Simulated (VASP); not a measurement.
# Y8HN8 (a cell with a defect) in VASP: electric field gradients with PBE

Aim: the electric field gradients of Y8HN8 (a cell with a defect) with PBE.

All numbers are computed with VASP 6.6.1; they aren't measurements. Logs are shortened: lines on timing, memory, paths and dates and some standing lists are left out, and cuts for length are marked.

### 1 The cell of the first run

The cell holds a defect, 17 atoms: a = 6.897 Å, b = 6.897 Å, c = 6.897 Å, α = 60.00°, β = 60.00°, γ = 60.00°.

### 2 Electric field gradients, PBE, collinear spin

Contents of INCAR:

```
PREC = Accurate
ENCUT = 520
EDIFF = 1E-8
ISMEAR = -1
SIGMA = 0.01
LREAL = Auto
LASPH = T
NELM = 150
ALGO = Normal
ISIF = 2
LWAVE = F
LCHARG = F
ISPIN = 2
MAGMOM = 0 0 0 0 0 0 0 0 0.08 0.06 0.08 0 0.06 0 0 0 0.11
LORBIT = 11
NUPDOWN = 1.0
LMAXMIX = 4
GGA = PE
LEFG = T
NBANDS = 82
```

Contents of KPOINTS:

```
regular mesh
0
Gamma
  2 2 2
```

Contents of POSCAR:

```
Y8HN8
1.0
    4.8770000000      4.8770000000      0.0000000000
    0.0000000000      4.8770000000      4.8770000000
    4.8770000000      0.0000000000      4.8770000000
Y N H
8 8 1
Direct
   -0.0023023909     -0.0023023909      0.0005245453
    0.4999366330     -0.0018869346      0.0009751508
   -0.0023023909     -0.0023023909      0.5040802366
    0.4988794478     -0.0021896867      0.5016551194
   -0.0018869346      0.4999366330      0.0009751508
    0.4993129950      0.4993129950     -0.0007211218
   -0.0021896867      0.4988794478      0.5016551194
    0.4993129950      0.4993129950      0.5020951318
    0.2516899026      0.2516899026      0.2538307365
    0.7395063526      0.2521541177      0.2541697648
    0.2516899026      0.2516899026      0.7427894583
    0.7493011059      0.2470379461      0.7518304740
    0.2521541177      0.7395063526      0.2541697648
    0.7491377263      0.7491377263      0.2501101460
    0.2470379461      0.7493011059      0.7518304740
    0.7491377263      0.7491377263      0.7516144013
    0.1215845521      0.1215845521      0.1284154479
```

Potentials or basis: VASP PAW PBE potentials, release 64 (Y_sv, N, H).

On the command line:

```sh
> cat potpaw_PBE.64/Y_sv/POTCAR potpaw_PBE.64/N/POTCAR potpaw_PBE.64/H/POTCAR > POTCAR
> mpirun -np 1 vasp_std > vasp.out
```

OUTCAR:

```text
PREC = Accurate
   ENCUT = 520
   EDIFF = 1E-8
   ISMEAR = -1
   LREAL = Auto
   LASPH = T
   NELM = 150
   ISIF = 2
   ISPIN = 2
   LORBIT = 11
   NUPDOWN = 1.0
   GGA = PE

 ion  position               nearest neighbor table
   1  0.998  0.998  0.001-  17 2.12  12 2.42  15 2.42  14 2.42  11 2.48  13 2.48  10 2.48   3 3.42
                             5 3.43   2 3.43   4 3.45   7 3.45   6 3.45   6 3.45   4 3.45   7 3.45
   2  0.500  0.998  0.001-  17 2.13  12 2.43  14 2.43  16 2.43  13 2.47   9 2.47  11 2.47   3 3.43
                             1 3.43   5 3.44   8 3.45   6 3.45   4 3.45   4 3.45   6 3.45   8 3.45
   3  0.998  0.998  0.504-  17 2.12  15 2.42  12 2.42  16 2.42   9 2.48  13 2.48  10 2.48   1 3.42
                             5 3.43   2 3.43   7 3.45   4 3.45   8 3.45   8 3.45   7 3.45   4 3.45
   4  0.499  0.998  0.502-  10 2.41   9 2.41  11 2.41  14 2.44  16 2.44  15 2.44   8 3.44   6 3.44
                             7 3.44   1 3.45   3 3.45   2 3.45   2 3.45   3 3.45   1 3.45   7 3.46
   5  0.998  0.500  0.001-  17 2.13  15 2.43  14 2.43  16 2.43  10 2.47   9 2.47  11 2.47   3 3.43
                             1 3.43   2 3.44   8 3.45   6 3.45   7 3.45   7 3.45   6 3.45   8 3.45
   6  0.499  0.499  0.999-  10 2.42  13 2.42   9 2.42  16 2.44  15 2.44  12 2.44   8 3.43   7 3.44
                             4 3.44   2 3.45   5 3.45   1 3.45   1 3.45   2 3.45   5 3.45   4 3.46
   7  0.998  0.499  0.502-  13 2.41   9 2.41  11 2.41  14 2.44  16 2.44  12 2.44   8 3.44   6 3.44
                             4 3.44   1 3.45   3 3.45   5 3.45   5 3.45   3 3.45   1 3.45   4 3.46
   8  0.499  0.499  0.502-  10 2.42  13 2.42  11 2.42  14 2.44  12 2.44  15 2.44   6 3.43   4 3.44
                             7 3.44   2 3.45   5 3.45   3 3.45   3 3.45   2 3.45   5 3.45   4 3.46
   9  0.252  0.252  0.254-   7 2.41   4 2.41   6 2.42   2 2.47   5 2.47   3 2.48
  10  0.740  0.252  0.254-   4 2.41   6 2.42   8 2.42   5 2.47   1 2.48   3 2.48
  11  0.252  0.252  0.743-   4 2.41   7 2.41   8 2.42   2 2.47   5 2.47   1 2.48
  12  0.749  0.247  0.752-   3 2.42   1 2.42   2 2.43   6 2.44   8 2.44   7 2.44
  13  0.252  0.740  0.254-   7 2.41   6 2.42   8 2.42   2 2.47   1 2.48   3 2.48
  14  0.749  0.749  0.250-   1 2.42   2 2.43   5 2.43   8 2.44   7 2.44   4 2.44
  15  0.247  0.749  0.752-   3 2.42   1 2.42   5 2.43   6 2.44   8 2.44   4 2.44
  16  0.749  0.749  0.752-   3 2.42   2 2.43   5 2.43   6 2.44   4 2.44   7 2.44
  17  0.122  0.122  0.128-   1 2.12   3 2.12   2 2.13   5 2.13

  LATTYP: Found a face centered cubic cell.
 ALAT       =     9.7540000000

  Lattice vectors:

 A1 = (   4.8770000000,   4.8770000000,   0.0000000000)
 A2 = (   0.0000000000,   4.8770000000,   4.8770000000)
 A3 = (   4.8770000000,   0.0000000000,   4.8770000000)

Analysis of symmetry for initial positions (statically):
=====================================================================
 Subroutine PRICEL returns:
 Original cell was already a primitive cell.

 Routine SETGRP: Setting up the symmetry group for a
 face centered cubic supercell.

 Subroutine GETGRP returns: Found  4 space group operations
 (whereof  2 operations were pure point group operations)
 out of a pool of 48 trial point group operations.

The static configuration has the point symmetry C_1h.
 The point group associated with its full space group is C_2v.

Analysis of symmetry for dynamics (positions and initial velocities):
=====================================================================
 Subroutine PRICEL returns:
 Original cell was already a primitive cell.

 Routine SETGRP: Setting up the symmetry group for a
 face centered cubic supercell.

 Subroutine GETGRP returns: Found  4 space group operations
 (whereof  2 operations were pure point group operations)
 out of a pool of 48 trial point group operations.

The dynamic configuration has the point symmetry C_1h.
 The point group associated with its full space group is C_2v.

Analysis of structural, dynamic, and magnetic symmetry:
=====================================================================
 Subroutine PRICEL returns:
 Original cell was already a primitive cell.

 Routine SETGRP: Setting up the symmetry group for a
 face centered cubic supercell.

 Subroutine GETGRP returns: Found  4 space group operations
 (whereof  2 operations were pure point group operations)
 out of a pool of 48 trial point group operations.

[... 168 lines left out ...]
 k-point     1 :       0.0000    0.0000    0.0000
  band No.  band energies     occupation
      1     -36.5312      1.00000
      2     -36.4125      1.00000
      3     -36.4119      1.00000
      4     -36.4112      1.00000
      5     -36.3969      1.00000
      6     -36.3525      1.00000
[... 384 lines left out ...]
     75       9.3081      0.00000
     76       9.3502      0.00000
 Fermi energy:         4.2373352199

 spin component 2

 k-point     1 :       0.0000    0.0000    0.0000
  band No.  band energies     occupation
      1     -36.5142      1.00000
      2     -36.3969      1.00000
      3     -36.3960      1.00000
      4     -36.3947      1.00000
      5     -36.3799      1.00000
      6     -36.3362      1.00000
[... 384 lines left out ...]
     75       9.3946      0.00000
     76       9.4071      0.00000
 [bands above 76 left out]

------------------------ aborting loop because EDIFF is reached ----------------------------------------

  FORCE on cell =-STRESS in cart. coord.  units (eV):
  Direction    XX          YY          ZZ          XY          YZ          ZX
  --------------------------------------------------------------------------------------
  -------------------------------------------------------------------------------------
  Total        6.2626278      6.2661686      6.2626278      0.0000000     -0.0000000      0.2307472
  in kB       43.2492839     43.2737362     43.2492839      0.0000000     -0.0000000      1.5935245
  external PRESSURE =      43.2574347 kB  Pullay stress =       0.0000000 kB

 VOLUME and BASIS-vectors are now :
 -----------------------------------------------------------------------------
  energy-cutoff  :      520.00
  volume of cell :      232.00
      direct lattice vectors                 reciprocal lattice vectors
     4.877000000  4.877000000  0.000000000     0.102522042  0.102522042 -0.102522042
     0.000000000  4.877000000  4.877000000    -0.102522042  0.102522042  0.102522042
     4.877000000  0.000000000  4.877000000     0.102522042 -0.102522042  0.102522042

 POSITION                                       TOTAL-FORCE (eV/Angst)
 -----------------------------------------------------------------------------------
      4.86833      9.73154      4.86833         0.005220     -0.000403      0.005220
      2.44295      7.30599      4.87255         0.001512     -0.004875     -0.001512
      7.32417      9.73154      7.32417        -0.005220     -0.000403     -0.005220
      4.87961      7.29936      7.31289         0.004575      0.006424     -0.004575
      4.87255      7.30599      2.44295        -0.001512     -0.004875      0.001512
      7.30863      4.87030      7.30863         0.019611     -0.007422      0.019611
[... 9 lines left out ...]
      7.31917      7.30709      7.31917         0.002593      0.006892      0.002593
      1.21925      1.18594      1.21925         0.000000     -0.007102      0.000000
 -----------------------------------------------------------------------------------
    total drift:                                0.000001      0.000291      0.000001

  FREE ENERGIE OF THE ION-ELECTRON SYSTEM (eV)
  ---------------------------------------------------
  free  energy   TOTEN  =      -146.9997544228 eV

  energy  without entropy=     -146.9934461905  energy(sigma->0) =     -146.99660031

 Electric field gradients (V/A^2)
---------------------------------------------------------------------
 ion       V_xx      V_yy      V_zz      V_xy      V_xz      V_yz
---------------------------------------------------------------------
   1       0.144    -0.288     0.144    -6.929    -6.837    -6.929
   2      -0.044     0.088    -0.044    -6.333     6.429     6.333
   3       0.144    -0.288     0.144     6.929    -6.837     6.929
   4      -0.276     0.551    -0.276     1.362     1.054    -1.362
   5      -0.044     0.088    -0.044     6.333     6.429    -6.333
   6       0.195    -0.391     0.195     1.467    -1.901     1.467
[... 9 lines left out ...]
  16       0.313    -0.625     0.313    -0.454    -0.193    -0.454
  17       0.002    -0.003     0.002     0.000     0.367     0.000
---------------------------------------------------------------------

 Electric field gradients after diagonalization (V/A^2)
 (convention: |V_zz| > |V_xx| > |V_yy|)
----------------------------------------------------------------------
 ion       V_xx      V_yy      V_zz     asymmetry (V_yy - V_xx)/ V_zz
----------------------------------------------------------------------
   1       6.981     6.819   -13.800       0.012
   2       6.385     6.345   -12.730       0.003
   3       6.981     6.819   -13.800       0.012
   4       1.755     0.778    -2.533       0.386
   5       6.385     6.345   -12.730       0.003
   6       2.096     1.129    -3.225       0.300
[... 9 lines left out ...]
  16       0.505     0.489    -0.995       0.016
  17      -0.365    -0.003     0.368       0.982
----------------------------------------------------------------------

           NMR quadrupolar parameters

 Cq : quadrupolar parameter    Cq=e*Q*V_zz/h
 eta: asymmetry parameters     (V_yy - V_xx)/ V_zz
 Q  : nuclear electric quadrupole moment in mb (millibarn)
----------------------------------------------------------------------
 ion       Cq(MHz)       eta       Q (mb)
----------------------------------------------------------------------
   1      -0.033       0.012       1.000
   2      -0.031       0.003       1.000
   3      -0.033       0.012       1.000
   4      -0.006       0.386       1.000
   5      -0.031       0.003       1.000
   6      -0.008       0.300       1.000
[... 9 lines left out ...]
  16      -0.002       0.016       1.000
  17       0.001       0.982       1.000
----------------------------------------------------------------------

 total charge

# of ion       s       p       d       f       tot
--------------------------------------------------
    1        2.191   6.549   1.104   0.101   9.945
    2        2.190   6.548   1.101   0.101   9.941
    3        2.191   6.549   1.104   0.101   9.945
    4        2.193   6.551   1.093   0.101   9.937
    5        2.190   6.548   1.101   0.101   9.941
    6        2.194   6.551   1.094   0.101   9.940
[... 9 lines left out ...]
   16        1.243   2.424   0.000   0.000   3.667
   17        0.525   0.014   0.000   0.000   0.539
--------------------------------------------------
tot         28.033  71.710   8.785   0.808 109.337

 magnetization (x)

# of ion       s       p       d       f       tot
--------------------------------------------------
    1        0.000   0.001   0.037   0.004   0.043
    2        0.000   0.001   0.035   0.004   0.041
    3        0.000   0.001   0.037   0.004   0.043
    4        0.001   0.004   0.036   0.003   0.044
    5        0.000   0.001   0.035   0.004   0.041
    6        0.001   0.005   0.038   0.003   0.047
[... 9 lines left out ...]
   16        0.000   0.011   0.000   0.000   0.011
   17        0.069   0.000   0.000   0.000   0.069
--------------------------------------------------
tot          0.085   0.285   0.292   0.029   0.691
```

It took 13 min on 1 thread of Intel Xeon Platinum 8488C (Sapphire Rapids), shared host; peak memory 0.59 GiB.

What came out:

```yaml
Free_energy: -146.9998 eV
Pressure: 4.3 GPa
Largest_force: 0.029 eV/Å
Net_moment: 1.00 μB per cell
Site_moments: Y +0.04, +0.05 (each value once); N +0.06, +0.05, +0.01 (each value once); H +0.07 μB
Largest_electric_field_gradient_by_atom: Y -13.8, -12.7, -2.5, -3.2 (each value once); N +21.6, +24.9, -1.0 (each value once); H +0.4 V/Å²
Valence_electrons_inside_the_program's_atomic_spheres: Y 9.95, 9.94 (each value once); N 3.65, 3.67 (each value once); H 0.54
```

Forces in eV/Å, atoms in the order of the input:
```
Y    0.005  0.000  0.005
Y    0.002 -0.005 -0.002
Y   -0.005  0.000 -0.005
Y    0.005  0.006 -0.005
Y   -0.002 -0.005  0.002
Y    0.020 -0.007  0.020
Y   -0.005  0.006  0.005
Y   -0.020 -0.007 -0.020
N    0.005  0.009  0.005
N   -0.008 -0.004  0.008
N   -0.005  0.009 -0.005
N    0.008 -0.002 -0.008
N    0.008 -0.004 -0.008
N   -0.003  0.007 -0.003
N   -0.008 -0.002  0.008
N    0.003  0.007  0.003
H    0.000 -0.007  0.000
```

Electric field gradients, principal values (V/Å²):
```
atom    least   middle  greatest (by size)
 1 Y    6.819    6.981             -13.800
 2 Y    6.345    6.385             -12.730
 3 Y    6.819    6.981             -13.800
 4 Y    0.778    1.755              -2.533
 5 Y    6.345    6.385             -12.730
 6 Y    1.129    2.096              -3.225
 7 Y    0.778    1.755              -2.533
 8 Y    1.129    2.096              -3.225
 9 N  -10.450  -11.174              21.624
10 N  -12.042  -12.814              24.856
11 N  -10.449  -11.174              21.623
12 N    0.280    0.709              -0.989
13 N  -12.042  -12.814              24.856
14 N    0.489    0.506              -0.995
15 N    0.280    0.709              -0.989
16 N    0.489    0.505              -0.995
17 H   -0.003   -0.365               0.368
```

Caveat: the k points lie up to 0.56 Å⁻¹ apart; without QUAD_EFG the Cq values of the log hold for a quadrupole moment of 1 mb, not for the nuclei; the total moment is fixed, so each spin has its own Fermi level.
